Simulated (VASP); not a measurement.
# KLuO2 (R-3m) in VASP: single point with PBEsol

Aim: the single point of KLuO2 with PBEsol.

All numbers are computed with VASP 6.6.1; they aren't measurements. Logs are shortened: lines on timing, memory, paths and dates and some standing lists are left out, and cuts for length are marked.

### Step 1. The cell of the first run

The structure is trigonal, space group R-3m (No. 166). The conventional cell has a = 3.347 Å, b = 3.347 Å, c = 18.483 Å, α = 90.00°, β = 90.00°, γ = 120.00°. K (site symmetry -3m) has 6 O at 2.75 Å and 6 K at 3.35 Å and 6 Lu at 3.64 Å within 3.7 Å. Within 3.0 Å of Lu (site symmetry -3m) lie 6 O at 2.23 Å. O (site symmetry 3m) has 3 Lu at 2.23 Å and 3 K at 2.75 Å and 3 O at 2.96 Å within 3.0 Å.

### Step 2. Single point, PBEsol

INCAR

```
SYSTEM = KLuO2
  PREC = Accurate
  ENCUT = 520
  EDIFF = 1E-7
  ISMEAR = 0
  SIGMA = 0.01
  LREAL = .FALSE.
  LASPH = .TRUE.
  NELM = 100
  ALGO = Normal
  ISIF = 2
  LWAVE = .FALSE.
  LCHARG = .FALSE.
  GGA = PS
  NBANDS = 31
```

KPOINTS

```
regular mesh
0
G
  8 8 8
  0 0 0
```

POSCAR

```
KLuO2
1.0
    3.3474859964      0.0000000000      0.0000000000
    1.6737429982      6.2363745519      0.0000000000
    1.6737429982      0.4492058007      2.8639938932
K Lu O
1 1 2
Direct
    0.0000000000      0.0000000000      0.0000000000
    0.5000000000      0.5000000000      0.5000000000
    0.2273341800      0.3179974600      0.2273341800
    0.7726658200      0.6820025400      0.7726658200
```

Potentials or basis: VASP PAW PBE potentials, release 64 (K_sv, Lu, O).

The run is started by

```console
cat potpaw_PBE.64/K_sv/POTCAR potpaw_PBE.64/Lu/POTCAR potpaw_PBE.64/O/POTCAR > POTCAR
mpirun -np 1 vasp_std > vasp.out
```

OUTCAR:

```text
SYSTEM = KLuO2
   PREC = Accurate
   ENCUT = 520
   EDIFF = 1E-7
   ISMEAR = 0
   LREAL = .FALSE.
   LASPH = .TRUE.
   NELM = 100
   ISIF = 2
   GGA = PS

 ion  position               nearest neighbor table
   1  0.000  0.000  0.000-   4 2.75   3 2.75   3 2.75   4 2.75   4 2.75   3 2.75   2 3.64   2 3.64
                             2 3.64   2 3.64   2 3.64   2 3.64
   2  0.500  0.500  0.500-   3 2.23   4 2.23   3 2.23   4 2.23   3 2.23   4 2.23   1 3.64   1 3.64
                             1 3.64   1 3.64   1 3.64   1 3.64
   3  0.227  0.318  0.227-   2 2.23   2 2.23   2 2.23   1 2.75   1 2.75   1 2.75
   4  0.773  0.682  0.773-   2 2.23   2 2.23   2 2.23   1 2.75   1 2.75   1 2.75

  LATTYP: Found a trigonal (rhomboedric) cell.
 ALAT       =     6.4570723378
 COS(alpha) =     0.8656195044

  Lattice vectors:

 A1 = (   0.0000000000,   5.7871687512,  -2.8639938932)
 A2 = (  -1.6737429982,   6.2363745519,   0.0000000000)
 A3 = (   1.6737429982,   6.2363745519,   0.0000000000)

Analysis of symmetry for initial positions (statically):
=====================================================================
 Subroutine PRICEL returns:
 Original cell was already a primitive cell.

 Routine SETGRP: Setting up the symmetry group for a
 trigonal (rhombohedral) supercell.

 Subroutine GETGRP returns: Found 12 space group operations
 (whereof 12 operations were pure point group operations)
 out of a pool of 12 trial point group operations.

The static configuration has the point symmetry D_3d.

Analysis of symmetry for dynamics (positions and initial velocities):
=====================================================================
 Subroutine PRICEL returns:
 Original cell was already a primitive cell.

 Routine SETGRP: Setting up the symmetry group for a
 trigonal (rhombohedral) supercell.

 Subroutine GETGRP returns: Found 12 space group operations
 (whereof 12 operations were pure point group operations)
 out of a pool of 12 trial point group operations.

The dynamic configuration has the point symmetry D_3d.

 Subroutine INISYM returns: Found 12 space group operations
 (whereof 12 operations are pure point group operations),
 and found     1 'primitive' translations

----------------------------------------------------------------------------------------

                                     Primitive cell

  volume of cell :      59.7892

  direct lattice vectors                    reciprocal lattice vectors
     3.347485996  0.000000000  0.000000000     0.298731646 -0.080174787 -0.162006288
     1.673742998  6.236374552  0.000000000     0.000000000  0.160349574 -0.025150179
     1.673742998  0.449205801  2.863993893     0.000000000  0.000000000  0.349162756

  length of vectors
     3.347485996  6.457072338  3.347485996     0.349162756  0.162309942  0.349162756

  position of ions in fractional coordinates (direct lattice)
     0.000000000  0.000000000  0.000000000
     0.500000000  0.500000000  0.500000000
     0.227334180  0.317997460  0.227334180
     0.772665820  0.682002540  0.772665820

  ion indices of the primitive-cell ions
   primitive index   ion index
                 1           1
                 2           2
                 3           3
                 4           4

----------------------------------------------------------------------------------------

 KPOINTS: regular mesh

Automatic generation of k-mesh.
 Grid dimensions read from file:
 generate k-points for:    8    8    8

 Generating k-lattice:

  Cartesian coordinates                     Fractional coordinates (reciprocal lattice)
     0.037341456 -0.010021848 -0.020250786     0.125000000  0.000000000 -0.000000000
     0.000000000  0.020043697 -0.003143772     0.000000000  0.125000000  0.000000000
     0.000000000  0.000000000  0.043645344     0.000000000  0.000000000  0.125000000

  Length of vectors
     0.043645344  0.020288743  0.043645344

  Shift w.r.t. Gamma in fractional coordinates (k-lattice)
     0.000000000  0.000000000  0.000000000

 Subroutine IBZKPT returns following result:
 ===========================================

 Found     65 irreducible k-points:

 Following reciprocal coordinates:
            Coordinates               Weight
  0.000000  0.000000  0.000000      1.000000
  0.125000 -0.000000 -0.000000      6.000000
  0.250000 -0.000000 -0.000000      6.000000
  0.375000 -0.000000 -0.000000      6.000000
  0.500000 -0.000000 -0.000000      3.000000
  0.000000  0.125000 -0.000000      2.000000
[... 16 lines left out ...]
  0.125000  0.375000 -0.000000      6.000000
  0.250000  0.375000 -0.000000      6.000000
 [... further k-points ...]
   k-points           NKPTS =     65   k-points in BZ     NKDIM =     65   number of bands    NBANDS=     31
   number of dos      NEDOS =    301   number of ions     NIONS =      4
   total plane-waves  NPLWV =  37632
   dimension x,y,z NGX =    28 NGY =   48 NGZ =   28
   dimension x,y,z NGXF=    56 NGYF=   96 NGZF=   56
   ions per type =               1   1   2
   NGX,Y,Z   is equivalent  to a cutoff of  13.91, 12.36, 13.91 a.u.
   NGXF,Y,Z  is equivalent  to a cutoff of  27.81, 24.72, 27.81 a.u.
 SYSTEM =  KLuO2
   PREC   = accura    normal or accurate (medium, high low for compatibility)
   ISTART =      0    job   : 0-new  1-cont  2-samecut
   ICHARG =      2    charge: 1-file 2-atom 10-const
   ISPIN  =      1    spin polarized calculation?
   LNONCOLLINEAR =      F non collinear calculations
   LSORBIT =      F    spin-orbit coupling
   LASPH  =      T    aspherical Exc in radial PAW
   ENCUT  =  520.0 eV  38.22 Ry    6.18 a.u.   6.22 12.01  6.22*2*pi/ulx,y,z
   NELM   =    100;   NELMIN=  2; NELMDL= -5     # of ELM steps
   EDIFF  = 0.1E-06   stopping-criterion for ELM
   LREAL  =      F    real-space projection
   EDIFFG = 0.1E-05   stopping-criterion for IOM
   NSW    =      0    number of steps for IOM
   IBRION =     -1    ionic relax: 0-MD 1-quasi-New 2-CG
   NFREE  =      0    steps in history (QN), initial steepest desc. (CG)
   ISIF   =      2    stress and relaxation
   ISYM   =      2    0-nonsym 1-usesym 2-fastsym
   POTIM  = 0.5000    time-step for ionic-motion
   TEBEG  =    0.0;   TEEND  =   0.0 temperature during run
   PSTRESS=    0.0 pullay stress
   NELECT =      46.0000    total number of electrons
   NUPDOWN=      -1.0000    fix difference up-down
   EMIN   =  10.00;   EMAX   =-10.00  energy-range for DOS
   EFERMI =   0.00;   METHOD = LEGACY
   ISMEAR =     0;   SIGMA  =   0.01  broadening in eV -4-tet -1-fermi 0-gaus
   EFERMI_NEDOS =   21; number of points for ismear=-14 and -15
   IALGO  =     38    algorithm
   IMIX   =      4    mixing-type and parameters
     AMIX     =   0.40;   BMIX     =  1.00
     AMIX_MAG =   1.60;   BMIX_MAG =  1.00
  volume/ion in A,a.u.               =      14.95       100.87
  Fermi-wavevector in a.u.,A,eV,Ry     =   1.500098  2.834775 30.617127  2.250295
  Thomas-Fermi vector in A             =   2.611643
   LORBIT       =      0    0 simple, 1 ext, 2 COOP (PROOUT), +10 PAW based schemes
   GGA     = PS    functional components
   LHFCALC =     F    Hartree Fock is set to
   AEXX    =    0.0000 exact exchange contribution
   IVDW    =     0    specifies the selected vdW correction
   LEPSILON=     F    determine dielectric tensor
   LRPA    =     F    only Hartree local field effects (RPA)
 non-spin polarized calculation
 Gauss-broadening in eV      SIGMA  =   0.01
  energy-cutoff  :      520.00
  volume of cell :       59.79
 maximum number of plane-waves:      1632
 NGX is ok and might be reduce to    28
   NGX = 13   NGY = 23   NGZ = 13

 number of electron      45.9999995 magnetization

 Free energy of the ion-electron system (eV)
  ---------------------------------------------------
  ext. energy  EPLUGINS =         0.00000000
  ---------------------------------------------------
  free energy    TOTEN  =       -27.70894656 eV

  energy without entropy =      -27.70894656  energy(sigma->0) =      -27.70894656

 E-fermi :   1.2785     XC(G=0): -10.8899

 val. band max:        1.1926812480   @ k =   0.0000   0.0000   0.0000
 cond. band min:       4.7682611484   @ k =   0.0000   0.0000   0.0000
 fundamental gap:      3.5755799003
 Fermi energy:         1.2784585612

 k-point     1 :       0.0000    0.0000    0.0000
  band No.  band energies     occupation
      1     -51.9587      2.00000
      2     -27.6244      2.00000
      3     -23.1021      2.00000
      4     -22.4647      2.00000
      5     -22.4647      2.00000
      6     -15.2528      2.00000
[... 23 lines left out ...]
     30       9.9062      0.00000
     31       9.9062      0.00000

 k-point     2 :       0.1250   -0.0000   -0.0000
  band No.  band energies     occupation
      1     -51.9533      2.00000
      2     -27.5991      2.00000
      3     -23.0650      2.00000
      4     -22.6114      2.00000
      5     -22.4880      2.00000
      6     -15.0744      2.00000
[... 23 lines left out ...]
     30      10.2461      0.00000
     31      10.4582      0.00000

 k-point     3 :       0.2500   -0.0000   -0.0000
  band No.  band energies     occupation
      1     -51.9402      2.00000
      2     -27.5371      2.00000
      3     -22.9975      2.00000
      4     -22.9146      2.00000
      5     -22.5438      2.00000
      6     -14.7501      2.00000
[... 23 lines left out ...]
     30      10.1473      0.00000
     31      11.0972      0.00000

 k-point     4 :       0.3750   -0.0000   -0.0000
  band No.  band energies     occupation
      1     -51.9271      2.00000
      2     -27.4739      2.00000
      3     -23.2482      2.00000
      4     -22.8657      2.00000
      5     -22.5989      2.00000
      6     -14.8480      2.00000
[... 635 lines left out ...]
     30       9.8059      0.00000
     31       9.8059      0.00000

 k-point    23 :       0.1250    0.3750   -0.0000
  band No.  band energies     occupation
      1     -51.9533      2.00000
      2     -27.6004      2.00000
      3     -23.0590      2.00000
      4     -22.6120      2.00000
      5     -22.4881      2.00000
      6     -15.1841      2.00000
[... 23 lines left out ...]
     30       9.9379      0.00000
     31      10.2735      0.00000

 k-point    24 :       0.2500    0.3750   -0.0000
  band No.  band energies     occupation
      1     -51.9402      2.00000
      2     -27.5375      2.00000
      3     -22.9946      2.00000
      4     -22.9164      2.00000
      5     -22.5439      2.00000
      6     -14.8116      2.00000
[... 23 lines left out ...]
     30      10.3673      0.00000
     31      11.1919      0.00000

 [... further k-points ...]

------------------------ aborting loop because EDIFF is reached ----------------------------------------

  FORCE on cell =-STRESS in cart. coord.  units (eV):
  Direction    XX          YY          ZZ          XY          YZ          ZX
  --------------------------------------------------------------------------------------
  -------------------------------------------------------------------------------------
  Total        0.8120179      0.4047617      0.8019991     -0.0000000      0.0638765      0.0000000
  in kB       21.7597108     10.8464330     21.4912371     -0.0000000      1.7117033      0.0000000
  external PRESSURE =      18.0324603 kB  Pullay stress =       0.0000000 kB

 VOLUME and BASIS-vectors are now :
 -----------------------------------------------------------------------------
  energy-cutoff  :      520.00
  volume of cell :       59.79
      direct lattice vectors                 reciprocal lattice vectors
     3.347485996  0.000000000  0.000000000     0.298731646 -0.080174787 -0.162006288
     1.673742998  6.236374552  0.000000000     0.000000000  0.160349574 -0.025150179
     1.673742998  0.449205801  2.863993893     0.000000000  0.000000000  0.349162756

 POSITION                                       TOTAL-FORCE (eV/Angst)
 -----------------------------------------------------------------------------------
      0.00000      0.00000      0.00000        -0.000000      0.000000      0.000000
      3.34749      3.34279      1.43200         0.000000      0.000000      0.000000
      1.67374      2.08527      0.65108         0.000000     -0.336225      0.052736
      5.02123      4.60031      2.21291        -0.000000      0.336225     -0.052736
 -----------------------------------------------------------------------------------
    total drift:                                0.000000      0.000000      0.000000

  FREE ENERGIE OF THE ION-ELECTRON SYSTEM (eV)
  ---------------------------------------------------
  free  energy   TOTEN  =       -27.7089465555 eV

  energy  without entropy=      -27.7089465555  energy(sigma->0) =      -27.70894656
```

Run time: 2.4 min. Hardware: 1 thread of Intel Xeon Platinum 8259CL at 2.50GHz (Skylake/Cascade Lake), shared host; peak memory 0.28 GiB.

Results:

| Item | Value |
| --- | --- |
| Free energy | -27.7089 eV |
| Pressure | 1.8 GPa |
| Largest force | 0.340 eV/Å |
| Band gap on the k mesh | 3.58 eV |

Forces in eV/Å, atoms in the order of the input:
```
K    0.000  0.000  0.000
Lu   0.000  0.000  0.000
O    0.000 -0.336  0.053
O    0.000  0.336 -0.053
```

Stress tensor (GPa, compression positive):
```
2.18 0.00 0.00
0.00 1.08 0.17
0.00 0.17 2.15
```

Caveat: the PAW data sets were made with another functional, which shifts forces and pressure a little; spin-orbit coupling is left out, which moves the levels of the heavy elements.
